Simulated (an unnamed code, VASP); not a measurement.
# Cross-check of BiBrO between VASP and the unnamed code

Aim: how closely do two programs agree when they are given the same cell, functional and k mesh?

Program: the unnamed code. Level of theory: plane waves, with VASP 6.6.1 beside it; band structure at PBEsol, spin-orbit coupling. Results are calculated unless marked as measured.

The database entry behind the starting cell differs from later determinations by our own check (0.1 to 0.3 % short, probably kX units), so it need not match the best structure at ambient conditions.

## (1) Starting point

It takes space group P4/nmm (No. 129, tetragonal). Conventional cell: a = 3.916 Å, b = 3.916 Å, c = 8.077 Å, α = 90.00°, β = 90.00°, γ = 90.00°. Nearest to Bi lie 4 O at 2.32 Å and 4 Br at 3.18 Å. Nearest to Br lie 4 Bi at 3.18 Å. Nearest to O lie 4 Bi at 2.32 Å. Farther neighbours and most contacts between anions are not listed.

Structure file:

```xyz
6
Lattice="3.9160 0.0000 0.0000 0.0000 3.9160 0.0000 0.0000 0.0000 8.0770" Properties=species:S:1:pos:R:3 pbc="T T T"
Bi    0.0000    1.9580    1.2439
Bi    1.9580    0.0000    6.8331
Br    0.0000    1.9580    5.2743
Br    1.9580    0.0000    2.8027
O     0.0000    0.0000    0.0000
O     1.9580    1.9580    0.0000
```

## (2) VASP: band structure, PBEsol, spin-orbit coupling

Levels along a path test the potential and the projectors away from the mesh points.

Lines of VASP's logs that name or quote its potential files are left out.

File INCAR:

```
SYSTEM = BiBrO
PREC = Accurate
ENCUT = 520
EDIFF = 1E-06
NELM = 100
ISMEAR = 0
SIGMA = 0.02
LREAL = .FALSE.
ALGO = Normal
GGA = PS
LNONCOLLINEAR = .TRUE.
MAGMOM = 0 0 0 0 0 0 0 0 0 0 0 0 0 0 0 0 0 0
NBANDS = 68
GGA_COMPAT = .FALSE.
LASPH = .TRUE.
LSORBIT = .TRUE.
LORBIT = 11
LWAVE = .FALSE.
LCHARG = .FALSE.
KPAR = 4
NCORE = 2
```

File POSCAR:

```
BiBrO
1.0
    3.9160000000      0.0000000000      0.0000000000
    0.0000000000      3.9160000000      0.0000000000
    0.0000000000      0.0000000000      8.0770000000
Bi Br O
2 2 2
Direct
    0.0000000000      0.5000000000      0.1540000000
    0.5000000000      0.0000000000      0.8460000000
    0.0000000000      0.5000000000      0.6530000000
    0.5000000000      0.0000000000      0.3470000000
    0.0000000000      0.0000000000      0.0000000000
    0.5000000000      0.5000000000      0.0000000000
```

File KPOINTS:

```
Automatic mesh
0
Gamma
4 4 2
0 0 0
```

File KPOINTS_OPT:

```
Line mode
16
Line-mode
Reciprocal
  0.00000000   0.00000000   0.00000000 GAMMA
  0.00000000   0.50000000   0.00000000 X

  0.00000000   0.50000000   0.00000000 X
  0.50000000   0.50000000   0.00000000 M

  0.50000000   0.50000000   0.00000000 M
  0.00000000   0.00000000   0.00000000 GAMMA

  0.00000000   0.00000000   0.00000000 GAMMA
  0.00000000   0.00000000   0.50000000 Z

  0.00000000   0.00000000   0.50000000 Z
  0.00000000   0.50000000   0.50000000 R

  0.00000000   0.50000000   0.50000000 R
  0.50000000   0.50000000   0.50000000 A

  0.50000000   0.50000000   0.50000000 A
  0.00000000   0.00000000   0.50000000 Z

  0.00000000   0.50000000   0.00000000 X
  0.00000000   0.50000000   0.50000000 R

  0.50000000   0.50000000   0.00000000 M
  0.50000000   0.50000000   0.50000000 A
```

The projector-augmented-wave data sets are Bi_d, Br and O (PBE family, release 64).

Command:

```
> mpirun -np 8 vasp_ncl
```

Numbers of over 12 decimals in the logs are rounded to 6 here.

The log of the run:

```text
[banner, memory and clock lines left out]
running    8 mpi-ranks, on    1 nodes
 distrk:  each k-point on    2 cores,    4 groups
 distr:  one band on    2 cores,    1 groups

 POSCAR found type information on POSCAR BiBrO
 POSCAR found :  3 types and       6 ions
|                                                                             |
|               ----> ADVICE to this user running VASP <----                  |
|                                                                             |
|     You enforced a specific xc type in the INCAR file but a different       |
|     [... a line on the potential file left out ...]
|     I HOPE YOU KNOW WHAT YOU ARE DOING!                                     |
|                                                                             |

 LDA part: xc-table for (Slater+PW92), standard interpolation
 POSCAR, INCAR and KPOINTS ok, starting setup
 FFT: planning ... GRIDC
 FFT: planning ... GRID_SOFT
 FFT: planning ... GRID
 WAVECAR not read
 entering main loop
       N       E                     dE             d eps       ncg     rms          rms(c)
DAV:   1     0.712460916387E+03    0.71246E+03   -0.26405E+04  1632   0.184E+03
DAV:   2     0.988886028710E+02   -0.61357E+03   -0.59199E+03  1688   0.504E+02
DAV:   3    -0.244590030682E+02   -0.12335E+03   -0.11656E+03  1928   0.227E+02
DAV:   4    -0.339777784084E+02   -0.95188E+01   -0.92687E+01  1912   0.624E+01
DAV:   5    -0.343930087621E+02   -0.41523E+00   -0.41190E+00  2128   0.133E+01    0.115E+01
DAV:   6    -0.308992830634E+02    0.34937E+01   -0.12628E+01  2456   0.416E+01    0.492E+00
DAV:   7    -0.308190461943E+02    0.80237E-01   -0.28227E+00  1780   0.105E+01    0.316E+00
DAV:   8    -0.308182513800E+02    0.79481E-03   -0.65761E-01  1984   0.454E+00    0.124E+00
DAV:   9    -0.308038404150E+02    0.14411E-01   -0.42952E-02  2168   0.228E+00    0.485E-01
DAV:  10    -0.308041620344E+02   -0.32162E-03   -0.14649E-02  1832   0.979E-01    0.183E-01
DAV:  11    -0.308044534405E+02   -0.29141E-03   -0.21632E-03  2320   0.310E-01    0.811E-02
DAV:  12    -0.308044721713E+02   -0.18731E-04   -0.33811E-04  2200   0.167E-01    0.315E-02
DAV:  13    -0.308044678332E+02    0.43381E-05   -0.58785E-05  1984   0.757E-02    0.651E-03
DAV:  14    -0.308044687622E+02   -0.92892E-06   -0.89569E-06  1688   0.178E-02
   1 F= -.30804469E+02 E0= -.30804469E+02  d E =-.557208E-32  mag=    -0.0000    -0.0000    -0.0000
 Start KPOINTS_OPT (optional k-point list driver)
k-point batch [1-12\144]
       N       E                     dE             ncg
DAV:   1     0.394303605978E+04   -0.36443E+03     1632
DAV:   2    -0.336231039888E+04   -0.73053E+04     1688
DAV:   3    -0.481484018315E+04   -0.14525E+04     1920
DAV:   4    -0.493185536042E+04   -0.11702E+03     1920
DAV:   5    -0.493717914388E+04   -0.53238E+01     2128
DAV:   6    -0.493733785686E+04   -0.15871E+00     2152
DAV:   7    -0.493734407084E+04   -0.62140E-02     2432
DAV:   8    -0.493734417384E+04   -0.10300E-03     2168
DAV:   9    -0.493734417683E+04   -0.29902E-05     1792
DAV:  10    -0.493734417697E+04   -0.13874E-06     1184
[...]
k-point batch [133-144\144]
       N       E                     dE             ncg
DAV:   1     0.366015212281E+04   -0.20098E+05     1632
DAV:   2    -0.367564159081E+04   -0.73358E+04     1728
DAV:   3    -0.499091071678E+04   -0.13153E+04     1944
DAV:   4    -0.508181887216E+04   -0.90908E+02     1880
DAV:   5    -0.508575331554E+04   -0.39344E+01     2100
DAV:   6    -0.508589200593E+04   -0.13869E+00     2120
DAV:   7    -0.508589671014E+04   -0.47042E-02     2364
DAV:   8    -0.508589677918E+04   -0.69044E-04     2208
DAV:   9    -0.508589678122E+04   -0.20350E-05     1668
DAV:  10    -0.508589678133E+04   -0.11290E-06     1128
```

From OUTCAR (step 2):

```text
ion  position               nearest neighbor table
   1  0.000  0.500  0.154-   5 2.32   6 2.32   5 2.32   6 2.32   4 3.18   4 3.18   4 3.18   4 3.18
                             2 3.72   2 3.72   2 3.72   2 3.72
   2  0.500  0.000  0.846-   5 2.32   6 2.32   6 2.32   5 2.32   3 3.18   3 3.18   3 3.18   3 3.18
                             1 3.72   1 3.72   1 3.72   1 3.72
   3  0.000  0.500  0.653-   2 3.18   2 3.18   2 3.18   2 3.18
   4  0.500  0.000  0.347-   1 3.18   1 3.18   1 3.18   1 3.18
   5  0.000  0.000  0.000-   1 2.32   2 2.32   1 2.32   2 2.32
   6  0.500  0.500  0.000-   1 2.32   2 2.32   2 2.32   1 2.32

  LATTYP: Found a simple tetragonal cell.
 ALAT       =     3.9160000000
 C/A-ratio  =     2.0625638407

 Subroutine GETGRP returns: Found 16 space group operations
 (whereof  8 operations were pure point group operations)

The static configuration has the point symmetry D_2d.
 The point group associated with its full space group is D_4h.

 Found     12 irreducible k-points:

   k-points           NKPTS =     12   k-points in BZ     NKDIM =     12   number of bands    NBANDS=     68

   dimension x,y,z NGX =    30 NGY =   30 NGZ =   60
   dimension x,y,z NGXF=    60 NGYF=   60 NGZF=  120

   ENCUT  =  520.0 eV  38.22 Ry    6.18 a.u.   7.28  7.28 15.02*2*pi/ulx,y,z

   NELECT =      56.0000    total number of electrons

 k-points in reciprocal lattice and weights: Automatic mesh
   0.00000000  0.00000000  0.00000000       0.031
   0.25000000  0.00000000  0.00000000       0.125
   0.50000000  0.00000000  0.00000000       0.062
   0.25000000  0.25000000  0.00000000       0.125
   0.50000000  0.25000000  0.00000000       0.125
   0.50000000  0.50000000  0.00000000       0.031
   0.00000000  0.00000000  0.50000000       0.031
   0.25000000  0.00000000  0.50000000       0.125
   0.50000000  0.00000000  0.50000000       0.062
   0.25000000  0.25000000  0.50000000       0.125
   0.50000000  0.25000000  0.50000000       0.125
   0.50000000  0.50000000  0.50000000       0.031

 average (electrostatic) potential at core
       1-105.5445       2-105.5445       3 -59.9003       4 -59.9003       5 -70.2137
       6 -70.2137

 E-fermi :   4.2128

 k-point     1 :       0.0000    0.0000    0.0000
  band No.  band energies     occupation
    ...
     52       3.2054      1.00000
     53       3.5039      1.00000
     54       3.5039      1.00000
     55       3.5497      1.00000
     56       3.5497      1.00000
     57       6.1799      0.00000
     58       6.1799      0.00000
     59       6.7365      0.00000
     60       6.7365      0.00000
     61       8.7981      0.00000
    ...

 k-point     2 :       0.2500    0.0000    0.0000
  band No.  band energies     occupation
    ...
     52       3.5954      1.00000
     53       3.8222      1.00000
     54       3.8222      1.00000
     55       4.0259      1.00000
     56       4.0259      1.00000
     57       7.1063      0.00000
     58       7.1063      0.00000
     59       7.5735      0.00000
     60       7.5735      0.00000
     61       8.7371      0.00000
    ...

 k-point     3 :       0.5000    0.0000    0.0000
  band No.  band energies     occupation
    ...
     52       3.5601      1.00000
     53       4.0140      1.00000
     54       4.0140      1.00000
     55       4.0140      1.00000
     56       4.0140      1.00000
     57       7.6787      0.00000
     58       7.6787      0.00000
     59       7.6787      0.00000
     60       7.6787      0.00000
     61       9.1310      0.00000
    ...

  Total        0.2176614      0.2176614      0.4821377      0.0000000     -0.0000000      0.0000000
  in kB        2.8155064      2.8155064      6.2365757      0.0000000     -0.0000000      0.0000000
  external PRESSURE =       3.9558628 kB  Pullay stress =       0.0000000 kB

  energy-cutoff  :      520.00
  volume of cell :      123.86
      direct lattice vectors                 reciprocal lattice vectors
     3.916000000  0.000000000  0.000000000     0.255362615  0.000000000  0.000000000
     0.000000000  3.916000000  0.000000000     0.000000000  0.255362615  0.000000000
     0.000000000  0.000000000  8.077000000     0.000000000  0.000000000  0.123808345

 POSITION                                       TOTAL-FORCE (eV/Angst)
 -----------------------------------------------------------------------------------
      0.00000      1.95800      1.24386         0.000000      0.000000      0.312024
      1.95800      0.00000      6.83314        -0.000000     -0.000000     -0.312024
      0.00000      1.95800      5.27428        -0.000000      0.000000      0.127606
      1.95800      0.00000      2.80272        -0.000000      0.000000     -0.127606
      0.00000      0.00000      0.00000        -0.000000      0.000000      0.000000
      1.95800      1.95800      0.00000        -0.000000     -0.000000      0.000000
 -----------------------------------------------------------------------------------
    total drift:                                0.000000      0.000000      0.000000

  FREE ENERGIE OF THE ION-ELECTRON SYSTEM (eV)
  ---------------------------------------------------
  free  energy   TOTEN  =       -30.8044687622 eV

  energy  without entropy=      -30.8044687622  energy(sigma->0) =      -30.80446876

 Spin-Orbit-Coupling matrix elements
 Ion:    1  E_soc:     -1.0211368
 Ion:    2  E_soc:     -1.0211368
 Ion:    3  E_soc:     -0.0550998
 Ion:    4  E_soc:     -0.0550998
 Ion:    5  E_soc:     -0.0007606
 Ion:    6  E_soc:     -0.0007606

 total charge
# of ion       s       p       d       tot
------------------------------------------
    1        1.633   0.878  10.017  12.529
    2        1.633   0.878  10.017  12.529
    3        1.609   3.212   0.012   4.833
    4        1.609   3.212   0.012   4.833
    5        1.575   3.385   0.000   4.960
    6        1.575   3.385   0.000   4.960
--------------------------------------------------
tot          9.636  14.950  20.058  44.644

 magnetization (x)
# of ion       s       p       d       tot
------------------------------------------
    1       -0.000   0.000   0.000  -0.000
    2        0.000   0.000   0.000   0.000
    3        0.000   0.000   0.000   0.000
    4        0.000   0.000   0.000   0.000
    5        0.000   0.000   0.000   0.000
    6        0.000   0.000   0.000   0.000
--------------------------------------------------
tot          0.000   0.000   0.000   0.000

 magnetization (y)
# of ion       s       p       d       tot
------------------------------------------
    1        0.000   0.000   0.000   0.000
    2        0.000   0.000   0.000   0.000
    3        0.000   0.000   0.000   0.000
    4        0.000   0.000   0.000   0.000
    5        0.000   0.000   0.000   0.000
    6       -0.000   0.000   0.000  -0.000
--------------------------------------------------
tot          0.000   0.000   0.000   0.000

 magnetization (z)
# of ion       s       p       d       tot
------------------------------------------
    1        0.000   0.000   0.000   0.000
    2        0.000   0.000   0.000   0.000
    3        0.000   0.000   0.000   0.000
    4        0.000   0.000   0.000   0.000
    5       -0.000   0.000   0.000  -0.000
    6       -0.000  -0.000   0.000  -0.000
--------------------------------------------------
tot          0.000   0.000   0.000   0.000

[... 3 further parts left out ...]
```

VASP adds spin-orbit coupling inside the spheres on scalar-relativistic partial waves, which describe the 6p1/2 states imperfectly, so such gaps can be off by a tenth of an eV or more.

(Part 1 of 2 ends here.)

[Lines on the potential files, build, host, timing and source positions are cut from VASP's logs without a mark.]

[Logs are printed without paths, hosts, clocks, repeated set-up lines and the standing remarks that a program may print on its own settings, such as how far it seeks lower states.]

[Hosts, paths, dates, database ids (printed as entryN), source tags and the programs' standing remarks are cut or masked in the printed files.]
